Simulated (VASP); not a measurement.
# Au (Gold): energy above the fitted minimum against volume, fitted and tested on a withheld row

The database entry behind the starting cell differs from later determinations by our own check (0.1 to 0.3 % short, probably kX units), so it need not match the best structure at ambient conditions.

System: Au (Gold), 1 Au in the cell, space group Fm-3m. From the study “Au (Gold) with rev-vdW-DF2: from relaxation to properties”.

Method: Birch-Murnaghan fit, rev-vdW-DF2; plane waves and PAW (VASP 6.6.1). The k-sampling is coarse for a metal, so the Fermi level, pressures and the shape of the cell carry errors. All values are for a static lattice at zero temperature.

Computed values, one withheld:

```csv
volume (Å³/atom),energy above the fitted minimum (eV/atom)
16.463,0.03696
16.814,0.01596
17.164,0.00403
17.514,0.00000
17.865,0.00296
18.215,0.01211
18.565,?
```

**Question.** Fit the rows given and predict the energy above the fitted minimum at volume = 18.565 Å³/atom.

**Law.** Energy against volume follows the Birch–Murnaghan form, which is a polynomial in the Eulerian strain: third order, a cubic in t = (V/17.514)^(−2/3) − 1. In symbols, E = c0 + c1 t + c2 t² + c3 t³, with energy above the fitted minimum in eV/atom.

**Fit.** Least squares on 6 rows gives c0 = -5.3883e-6, c1 = 0.0293113, c2 = 19.6174 and c3 = 12.3879.

```
volume (Å³/atom)          t  computed        fit  computed − fit
          16.463    0.04212   0.03696   0.036957        0.000003
          16.814   0.027566   0.01596   0.015969       -0.000009
          17.164   0.013549   0.00403   0.004024        0.000006
          17.514          0   0.00000  -0.000005        0.000005
          17.865  -0.013142   0.00296   0.002969       -0.000009
          18.215  -0.025824   0.01211   0.012107        0.000003
```

The slope vanishes at t = -7.48e-4, so the minimum lies at V = 17.514 × (1 + t)^(−3/2) = 17.53 Å³/atom. There B = V d²E/dV² = (4/9)(1 + t)² (d²E/dt²) / V = 159 GPa.

**Prediction.** At volume = 18.565 Å³/atom, t = -0.038107, so the law predicts 0.026679 eV/atom. The computed value is 0.02654 eV/atom, 0.000139 below the prediction. The row lies beyond the fitted rows, so this is an extrapolation. The miss is 22 times the rms residual of the fit, 0.000006.

Measured cost of this study's runs, whether or not they are used above (VASP, rev-vdW-DF2, Au, 1 atom, cutoff 400 eV), all on 2 MPI ranks of Intel Xeon 6975P-C (Granite Rapids), shared host:

| run | k-mesh | runs | wall time |
| --- | --- | --- | --- |
| cell relaxation | 11×11×11 | 2 | 15 to 23 s each |
| SCF | 11×11×11 | 5 | 5.4 to 7.2 s each |
| SCF and bands | 11×11×11 | 1 | 11 s |
| SCF and DOS | 16×16×16 | 1 | 11 s |
| finite displacements | 16×16×16 | 1 | 24 s |

[Lines on the potential files, build, host, timing and source positions are cut from VASP's logs without a mark.]

[Logs are printed without paths, hosts, clocks, repeated set-up lines and the standing remarks that a program may print on its own settings, such as how far it seeks lower states.]

[Hosts, paths, dates, database ids (printed as entryN), source tags and the programs' standing remarks are cut or masked in the printed files.]

[A measured line is paired with the nearest computed mode of its activity, which favours agreement.]

[In band tables of VASP the shares of atoms and orbitals are scaled to a sum of 1 inside the atoms' spheres.]
